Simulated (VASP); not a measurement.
# Al2CoO4: structure and properties in VASP, part 2 of 6

Aim: relax Al2CoO4, then compute properties on the relaxed cell. The start is a computed cell from the Materials Project.

VASP 6.6.1; r2SCAN, spin-polarised from a ferromagnetic start; plane waves and PAW (Al, Co, O).

Still holding for the runs below: The magnetic state follows from one typed start and may not be the lowest. Experiment finds antiferromagnetic order in this phase (below 6.5 K, arxiv:1607.05309), so this ferromagnetic run describes another state.

So far: The structure; Relaxing cell and atoms (r2SCAN). The relaxed cell has a = 8.088 Å (conventional setting).

### 2. Relaxing cell and atoms (r2SCAN) (continued)

Little changed from the start: no atom moved by 0.005 Å and no cell edge by 0.1 %.

Numbers from this step:

```
electrons                                         : 78
bands                                             : 63
irreducible k-points                              : 10
symmetry operations                               : 48
free energy (TOTEN)                               : -139.7537 eV
Fermi energy                                      : 7.268 eV
pressure                                          : 0.06161 GPa
moment of the cell, from the last line of the log : 6 μB
metallic                                          : no
valence top at k                                  : 0.4, 0.4, 0
conduction bottom at k                            : 0.4, 0, 0
least direct gap at k                             : -0.4, 0.4, 0
SCF cycles over all ionic steps                   : 33
gap on the k-mesh                                 : 2.104 eV
least direct gap on the k-mesh                    : 2.184 eV
```

Spin moment in the PAW sphere by atom:

```csv
atom,spin moment in the PAW sphere (μB)
Al1,0.00
Al2,0.00
Al3,0.00
Al4,0.00
Co5,2.65
Co6,2.65
O7,0.06
O8,0.06
O9,0.06
O10,0.06
O11,0.06
O12,0.06
O13,0.06
O14,0.06
```

It ends with a largest force of 0.008 eV/Å and a pressure of 0.06 GPa.

### 3. Single point with fields (r2SCAN)

The relaxed cell gets a fresh self-consistent run, on a basis set for its own volume, to fix the density and to check the remaining stress.

The input, INCAR:

```
SYSTEM = Al2CoO4
PREC = Accurate
ENCUT = 520
EDIFF = 1E-06
NELM = 100
ISMEAR = 0
SIGMA = 0.05
LREAL = .FALSE.
ALGO = Normal
METAGGA = R2SCAN
LASPH = .TRUE.
NBANDS = 63
ISPIN = 2
MAGMOM = 0 0 0 0 2 2 0 0 0 0 0 0 0 0
LMAXMIX = 4
LORBIT = 11
LWAVE = .FALSE.
LCHARG = .TRUE.
ISIF = 2
LELF = .TRUE.
LVHAR = .TRUE.
```

The input, POSCAR:

```
Al2CoO4
1.0
    0.0000000000      4.0440252571      4.0440252571
    4.0440252571      0.0000000000      4.0440252571
    4.0440252571      4.0440252571      0.0000000000
Al Co O
4 2 8
Direct
    0.6250000000      0.1250000000      0.6250000000
    0.1250000000      0.6250000000      0.6250000000
    0.6250000000      0.6250000000      0.1250000000
    0.6250000000      0.6250000000      0.6250000000
    0.0000000000      0.0000000000      0.0000000000
    0.2500000000      0.2500000000      0.2500000000
    0.3894339991      0.8316980128      0.3894339991
    0.8605660009      0.8605660009      0.8605660009
    0.3894339991      0.3894339991      0.8316980128
    0.8316980128      0.3894339991      0.3894339991
    0.4183019872      0.8605660009      0.8605660009
    0.8605660009      0.8605660009      0.4183019872
    0.3894339991      0.3894339991      0.3894339991
    0.8605660009      0.4183019872      0.8605660009
```

The input, KPOINTS:

```
Automatic mesh
0
Gamma
5 5 5
0 0 0
```

PAW data sets: Al, Co and O (PBE family, release 64).

On the command line:

```
mpirun -np 8 vasp_std
```

What it wrote:

```text
[banner, memory and clock lines left out]
running    8 mpi-ranks, on    1 nodes
 distrk:  each k-point on    8 cores,    1 groups
 distr:  one band on    1 cores,    8 groups

 POSCAR found type information on POSCAR AlCoO
 POSCAR found :  3 types and      14 ions
 [... a notice as in an earlier step ...]

 [... a notice as in an earlier step ...]

 LDA part: xc-table for (None), standard interpolation
|                                                                             |
|           W    W    AA    RRRRR   N    N  II  N    N   GGGG   !!!           |
|           W    W   A  A   R    R  NN   N  II  NN   N  G    G  !!!           |
|           W    W  A    A  R    R  N N  N  II  N N  N  G       !!!           |
|           W WW W  AAAAAA  RRRRR   N  N N  II  N  N N  G  GGG   !            |
|           WW  WW  A    A  R   R   N   NN  II  N   NN  G    G                |
|           W    W  A    A  R    R  N    N  II  N    N   GGGG   !!!           |
|                                                                             |
|     The number of bands has been changed from the values supplied in        |
|     The orbitals not found in the WAVECAR file will be initialized with     |
|     random numbers, which is usually adequate. For correlated               |
|     calculations, however, you should redo the groundstate calculation.     |
|     I found NBANDS = 63. Now, NBANDS = 64.                                  |
|                                                                             |

 POSCAR, INCAR and KPOINTS ok, starting setup
 FFT: planning ... GRIDC
 FFT: planning ... GRID_SOFT
 FFT: planning ... GRID
 WAVECAR not read
 entering main loop
       N       E                     dE             d eps       ncg     rms          rms(c)
DAV:   1     0.724519489519E+03    0.72452E+03   -0.34926E+04  2560   0.130E+03
DAV:   2    -0.741163974354E+02   -0.79864E+03   -0.71907E+03  2680   0.363E+02
DAV:   3    -0.171955447572E+03   -0.97839E+02   -0.93239E+02  2944   0.139E+02
DAV:   4    -0.175244648909E+03   -0.32892E+01   -0.32470E+01  3184   0.271E+01
DAV:   5    -0.175343717914E+03   -0.99069E-01   -0.98988E-01  3656   0.456E+00    0.347E+01
DAV:   6    -0.146006211338E+03    0.29338E+02   -0.13937E+02  3704   0.838E+01    0.613E+01
DAV:   7    -0.137148023923E+03    0.88582E+01   -0.41154E+01  3304   0.108E+02    0.140E+01
DAV:   8    -0.139026532505E+03   -0.18785E+01   -0.77477E+00  3552   0.171E+01    0.758E+00
DAV:   9    -0.139718822397E+03   -0.69229E+00   -0.99286E-01  3728   0.808E+00    0.295E+00
DAV:  10    -0.139734803037E+03   -0.15981E-01   -0.25891E-01  3568   0.504E+00    0.214E+00
DAV:  11    -0.139757148820E+03   -0.22346E-01   -0.48834E-02  3032   0.173E+00    0.981E-01
DAV:  12    -0.139757024799E+03    0.12402E-03   -0.57787E-03  3376   0.579E-01    0.425E-01
DAV:  13    -0.139755793103E+03    0.12317E-02   -0.22520E-03  3792   0.840E-01    0.136E-01
DAV:  14    -0.139755887898E+03   -0.94795E-04   -0.16166E-03  3912   0.379E-01    0.345E-02
DAV:  15    -0.139755903333E+03   -0.15435E-04   -0.22823E-04  2864   0.774E-02    0.206E-02
DAV:  16    -0.139755898766E+03    0.45675E-05   -0.22135E-05  3360   0.307E-02    0.115E-02
DAV:  17    -0.139755895746E+03    0.30195E-05   -0.33309E-06  2800   0.116E-02    0.490E-03
DAV:  18    -0.139755897177E+03   -0.14306E-05   -0.64765E-07  1824   0.133E-02    0.121E-03
DAV:  19    -0.139755897354E+03   -0.17704E-06   -0.29805E-07  1576   0.284E-03
   1 F= -.13975590E+03 E0= -.13975590E+03  d E =-.129510E-13  mag=     6.0000
```

The job ended after 2.5 min (8 MPI ranks of AMD EPYC 9R45, shared host; peak memory 1.4 GiB).

OUTCAR, selected parts (step 3):

```text
  LATTYP: Found a face centered cubic cell.
 ALAT       =     8.0880505142

 Found     10 irreducible k-points:

   k-points           NKPTS =     10   k-points in BZ     NKDIM =     10   number of bands    NBANDS=     64

   dimension x,y,z NGX =    48 NGY =   48 NGZ =   48
   dimension x,y,z NGXF=    96 NGYF=   96 NGZF=   96

   ENCUT  =  520.0 eV  38.22 Ry    6.18 a.u.  10.63 10.63 10.63*2*pi/ulx,y,z

   NELECT =      78.0000    total number of electrons

 E-fermi :   7.2512

 spin component 1
 k-point     1 :       0.0000    0.0000    0.0000
  band No.  band energies     occupation
    ...
     38       5.6473      1.00000
     39       5.6473      1.00000
     40       6.1057      1.00000
     41       6.1057      1.00000
     42       6.1057      1.00000
     43      10.1894      0.00000
     44      14.1806      0.00000
     45      14.1807      0.00000
     46      14.1807      0.00000
     47      14.4937      0.00000
    ...

 k-point     2 :       0.2000    0.0000    0.0000
  band No.  band energies     occupation
    ...
     38       5.6154      1.00000
     39       5.6588      1.00000
     40       5.6588      1.00000
     41       6.0452      1.00000
     42       6.0452      1.00000
     43      10.8058      0.00000
     44      13.7913      0.00000
     45      14.4325      0.00000
     46      14.4326      0.00000
     47      14.6030      0.00000
    ...

 k-point     3 :       0.4000    0.0000    0.0000
  band No.  band energies     occupation
    ...
     38       5.5213      1.00000
     39       5.6862      1.00000
     40       5.6862      1.00000
     41       5.8917      1.00000
     42       5.8918      1.00000
     43      12.0052      0.00000
     44      13.1441      0.00000
     45      14.7208      0.00000
     46      15.0197      0.00000
     47      15.0198      0.00000
    ...

 k-point     4 :       0.2000    0.2000    0.0000
  band No.  band energies     occupation
    ...
     38       5.6718      1.00000
     39       5.6719      1.00000
     40       5.7166      1.00000
     41       5.9004      1.00000
     42       5.9004      1.00000
     43      11.0002      0.00000
     44      14.0531      0.00000
     45      14.3817      0.00000
     46      14.3817      0.00000
     47      14.6165      0.00000
    ...

  Total        0.0552823      0.0552823      0.0552823      0.0000000      0.0000000     -0.0000000
  in kB        0.6696155      0.6696155      0.6696155      0.0000000      0.0000000     -0.0000000
  external PRESSURE =       0.6696155 kB  Pullay stress =       0.0000000 kB

 POSITION                                       TOTAL-FORCE (eV/Angst)
 -----------------------------------------------------------------------------------
      3.03302      5.05503      3.03302         0.000000      0.000000      0.000000
      5.05503      3.03302      3.03302         0.000000      0.000000      0.000000
      3.03302      3.03302      5.05503         0.000000      0.000000      0.000000
      5.05503      5.05503      5.05503         0.000000      0.000000      0.000000
      0.00000      0.00000      0.00000         0.000000      0.000000      0.000000
      2.02201      2.02201      2.02201         0.000000      0.000000      0.000000
      4.93829      3.14976      4.93829        -0.003344      0.003344     -0.003344
      6.96030      6.96030      6.96030        -0.003344     -0.003344     -0.003344
      4.93829      4.93829      3.14976        -0.003344     -0.003344      0.003344
      3.14976      4.93829      4.93829         0.003344     -0.003344     -0.003344
      6.96030      5.17177      5.17177        -0.003344      0.003344      0.003344
      5.17177      5.17177      6.96030         0.003344      0.003344     -0.003344
      3.14976      3.14976      3.14976         0.003344      0.003344      0.003344
      5.17177      6.96030      5.17177         0.003344     -0.003344      0.003344
 -----------------------------------------------------------------------------------
    total drift:                               -0.000000     -0.000000      0.000000

  FREE ENERGIE OF THE ION-ELECTRON SYSTEM (eV)
  ---------------------------------------------------
  free  energy   TOTEN  =      -139.7558973540 eV

  energy  without entropy=     -139.7558973540  energy(sigma->0) =     -139.75589735

 total charge
# of ion       s       p       d       tot
------------------------------------------
    1        0.304   0.400   0.000   0.705
    2        0.304   0.400   0.000   0.705
    3        0.304   0.400   0.000   0.705
    4        0.304   0.400   0.000   0.705
    5        0.351   0.454   7.125   7.930
    6        0.351   0.454   7.125   7.930
    7        1.553   3.630   0.000   5.183
    8        1.553   3.630   0.000   5.183
    9        1.553   3.630   0.000   5.183
   10        1.553   3.630   0.000   5.183
   11        1.553   3.630   0.000   5.183
   12        1.553   3.630   0.000   5.183
   13        1.553   3.630   0.000   5.183
   14        1.553   3.630   0.000   5.183
--------------------------------------------------
tot         14.340  31.553  14.249  60.142

 magnetization (x)
# of ion       s       p       d       tot
------------------------------------------
    1        0.001   0.002   0.000   0.003
    2        0.001   0.002   0.000   0.003
    3        0.001   0.002   0.000   0.003
    4        0.001   0.002   0.000   0.003
    5        0.022   0.062   2.563   2.647
    6        0.022   0.062   2.563   2.647
    7        0.005   0.052   0.000   0.056
    8        0.005   0.052   0.000   0.056
    9        0.005   0.052   0.000   0.056
   10        0.005   0.052   0.000   0.056
   11        0.005   0.052   0.000   0.056
   12        0.005   0.052   0.000   0.056
   13        0.005   0.052   0.000   0.056
   14        0.005   0.052   0.000   0.056
--------------------------------------------------
tot          0.085   0.547   5.126   5.758

[... 4 parts as in an earlier step ...]

[... 10 further parts left out ...]
```

With spin, VASP writes an ELF for each channel.

This step gave:

* SCF cycles: 19
* bands: 64
* free energy (TOTEN): -139.7559 eV
* Fermi energy: 7.251 eV
* pressure: 0.06696 GPa
* gap on the k-mesh: 2.103 eV

Valence electrons inside each PAW sphere by angular momentum. Sphere charges, by row:

```csv
atom,s (e),p (e),d (e),tot (e)
Al1,0.304,0.4,0,0.705
Al2,0.304,0.4,0,0.705
Al3,0.304,0.4,0,0.705
Al4,0.304,0.4,0,0.705
Co5,0.351,0.454,7.125,7.93
Co6,0.351,0.454,7.125,7.93
O7,1.553,3.63,0,5.183
O8,1.553,3.63,0,5.183
O9,1.553,3.63,0,5.183
O10,1.553,3.63,0,5.183
O11,1.553,3.63,0,5.183
O12,1.553,3.63,0,5.183
O13,1.553,3.63,0,5.183
O14,1.553,3.63,0,5.183
```

Spin density in the ac plane at fractional y = 0.389, with atoms of O within 0.2 Å of it.

Values in units of 1e-1 e/Å³, 16 rows by 16 columns, each cell a mean:
```
0.0 0.0 0.0 0.0 0.1 0.3 0.2 0.0 0.0 0.0 0.0 0.0 0.2 0.5 0.3 0.1
0.0 0.0 0.0 0.0 0.2 1.0 1.1 0.3 0.0 0.0 0.0 0.0 0.2 1.0 1.1 0.3
0.1 0.0 0.0 0.0 0.1 0.5 1.0 0.5 0.1 0.0 0.0 0.0 0.1 0.5 1.0 0.5
0.1 0.0 0.0 0.0 0.0 0.1 0.5 0.5 0.1 0.0 0.0 0.0 0.0 0.1 0.2 0.2
0.0 0.0 0.0 0.0 0.0 0.0 0.2 0.3 0.2 0.0 0.0 0.0 0.0 0.0 0.0 0.0
0.0 0.0 0.0 0.0 0.0 0.0 0.0 0.1 0.1 0.0 0.0 0.0 0.0 0.0 0.0 0.0
0.0 0.0 0.0 0.0 0.0 0.0 0.0 0.0 0.0 0.0 0.0 0.0 0.0 0.0 0.0 0.0
0.0 0.0 0.0 0.0 0.1 0.1 0.2 0.1 0.1 0.0 0.1 0.2 0.1 0.1 0.0 0.0
0.0 0.0 0.0 0.0 0.2 0.5 0.6 0.3 0.1 0.0 0.1 0.3 0.5 0.5 0.3 0.0
0.0 0.0 0.0 0.0 0.1 1.0 1.1 0.6 0.2 0.0 0.0 0.2 0.5 1.0 1.1 0.2
0.0 0.4 0.5 0.5 0.2 0.3 1.0 0.5 0.1 0.0 0.0 0.0 0.1 0.5 1.0 0.3
0.0 1.4 4.4 5.2 2.3 0.2 0.1 0.2 0.1 0.0 0.0 0.0 0.0 0.1 0.2 0.1
0.0 0.5 3.9 8.9 5.2 0.5 0.0 0.0 0.0 0.0 0.0 0.0 0.0 0.0 0.0 0.0
0.0 0.0 0.6 3.9 4.4 0.5 0.0 0.0 0.0 0.0 0.0 0.0 0.0 0.0 0.0 0.0
0.0 0.0 0.0 0.5 1.4 0.4 0.0 0.0 0.0 0.0 0.0 0.0 0.0 0.0 0.0 0.0
0.0 0.0 0.0 0.0 0.0 0.0 0.0 0.0 0.0 0.0 0.0 0.0 0.1 0.1 0.0 0.0
```
Columns run along a (5.7 Å), rows up along c (5.7 Å). Atoms in or near the plane, at fractional coordinates: O at (0.39, 0.83), O at (0.83, 0.39), O at (0.39, 0.39), O at (0.86, 0.86).

Valence density in the ac plane at fractional y = 0.389, with atoms of O within 0.2 Å of it. It is the smooth field of the valence electrons, not physical close to the nuclei.

Ten even steps from '0' (0.1 e/Å³) to '9' (7.3 e/Å³), each cell a mean:
```
0000122000002531
0000267300003783
1000169610001475
1000026520000132
0000001210000000
0000000000000000
0000000000000000
0000121000012100
0000266200025630
0000169610016972
0000026620002662
0011001210000121
0012100000000000
0001100000000000
0000000000000000
0000000000001100
```
Columns run along a (5.7 Å), rows up along c (5.7 Å). Atoms in or near the plane, at fractional coordinates: O at (0.39, 0.83), O at (0.83, 0.39), O at (0.39, 0.39), O at (0.86, 0.86).

Electrostatic potential energy in the ac plane at fractional y = 0.389, with atoms of O within 0.2 Å of it. With pseudopotentials it is smooth inside the atoms' cores, unlike the true potential.

Ten even steps from '_' (-50 eV) to '@' (3 eV), each cell a mean:
```
@@@@@@@@%%++##@@@@@@@@@@++..==@@
@@@@@@@@**____++@@@@@@@@++____==
%%@@@@@@%%..__..##@@@@@@%%::__..
%%@@@@%%@@**..__**@@@@@@@@%%++++
@@@@@@%%%%@@##**%%@@%%%%@@@@@@@@
@@@@@@@@%%@@@@@@@@@@@@%%@@@@@@@@
@@@@@@@@@@@@@@@@@@@@@@@@@@@@@@@@
@@@@@@@@%%**##%%@@@@@@%%**##@@@@
@@@@@@@@**__..++%%@@@@**__..++@@
@@@@@@@@%%____..##@@@@##..____##
@@%%##%%%%**____**@@@@@@**..__++
@@##++++##%%%%**%%@@%%%%@@%%**%%
@@%%**--++%%@@@@@@@@@@%%%%@@@@@@
@@@@##**++##@@@@@@@@@@@@@@@@@@@@
@@@@@@%%##%%@@@@@@@@@@@@@@@@@@@@
@@@@@@@@@@@@@@@@@@@@@@@@%%%%@@@@
```
Columns run along a (5.7 Å; values clipped at the 3rd and 97th percentile), rows up along c (5.7 Å). Atoms in or near the plane, at fractional coordinates: O at (0.39, 0.83), O at (0.83, 0.39), O at (0.39, 0.39), O at (0.86, 0.86).

In this run the pressure is 0.07 GPa, small enough to go on.

(Continued in part 3 of 6.)

[Lines on the potential files, build, host, timing and source positions are cut from VASP's logs without a mark.]

[Logs are printed without paths, hosts, clocks, repeated set-up lines and the standing remarks that a program may print on its own settings, such as how far it seeks lower states.]

[Hosts, paths, dates, database ids (printed as entryN), source tags and the programs' standing remarks are cut or masked in the printed files.]

[A measured line is paired with the nearest computed mode of its activity, which favours agreement.]

[In band tables of VASP the shares of atoms and orbitals are scaled to a sum of 1 inside the atoms' spheres.]
